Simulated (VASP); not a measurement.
Crystal: SnAu (Yuanjiangite).

```
CELL_PARAMETERS angstrom
4.32830 0.00000 0.00000
-2.16415 3.74841 0.00000
0.00000 0.00000 5.56301
ATOMIC_POSITIONS crystal
Sn 0.33333 0.66667 0.25000
Sn 0.66667 0.33333 0.75000
Au 0.00000 0.00000 0.00000
Au 0.00000 0.00000 0.50000
```

Base run:

| Item | Value |
| --- | --- |
| Program | VASP 6.6.1 |
| Functional | PBE |
| Potentials or basis | VASP PAW PBE potentials, release 64 (Sn_d, Au) |
| Cutoff | 520 eV |
| k mesh | 12 × 12 × 7 |
| Occupations | methfessel-paxton, width 0.1 eV |
| Spin | spin-orbit coupling, no magnetisation |

Its results: pressure 4.2 GPa.

**Question.** The run is repeated on the same cell with these changes: spin from spin-orbit coupling, no magnetisation to no spin polarisation. What comes out?

**Answer.** Pressure 4.8 GPa.

Time and hardware: of two timed runs behind this (inputs of 4 atoms), the shorter needed 63 s of wall time and the longer 4.9 min, on 4 MPI ranks of Intel Xeon 6975P-C (Granite Rapids). The hosts were shared with other jobs.
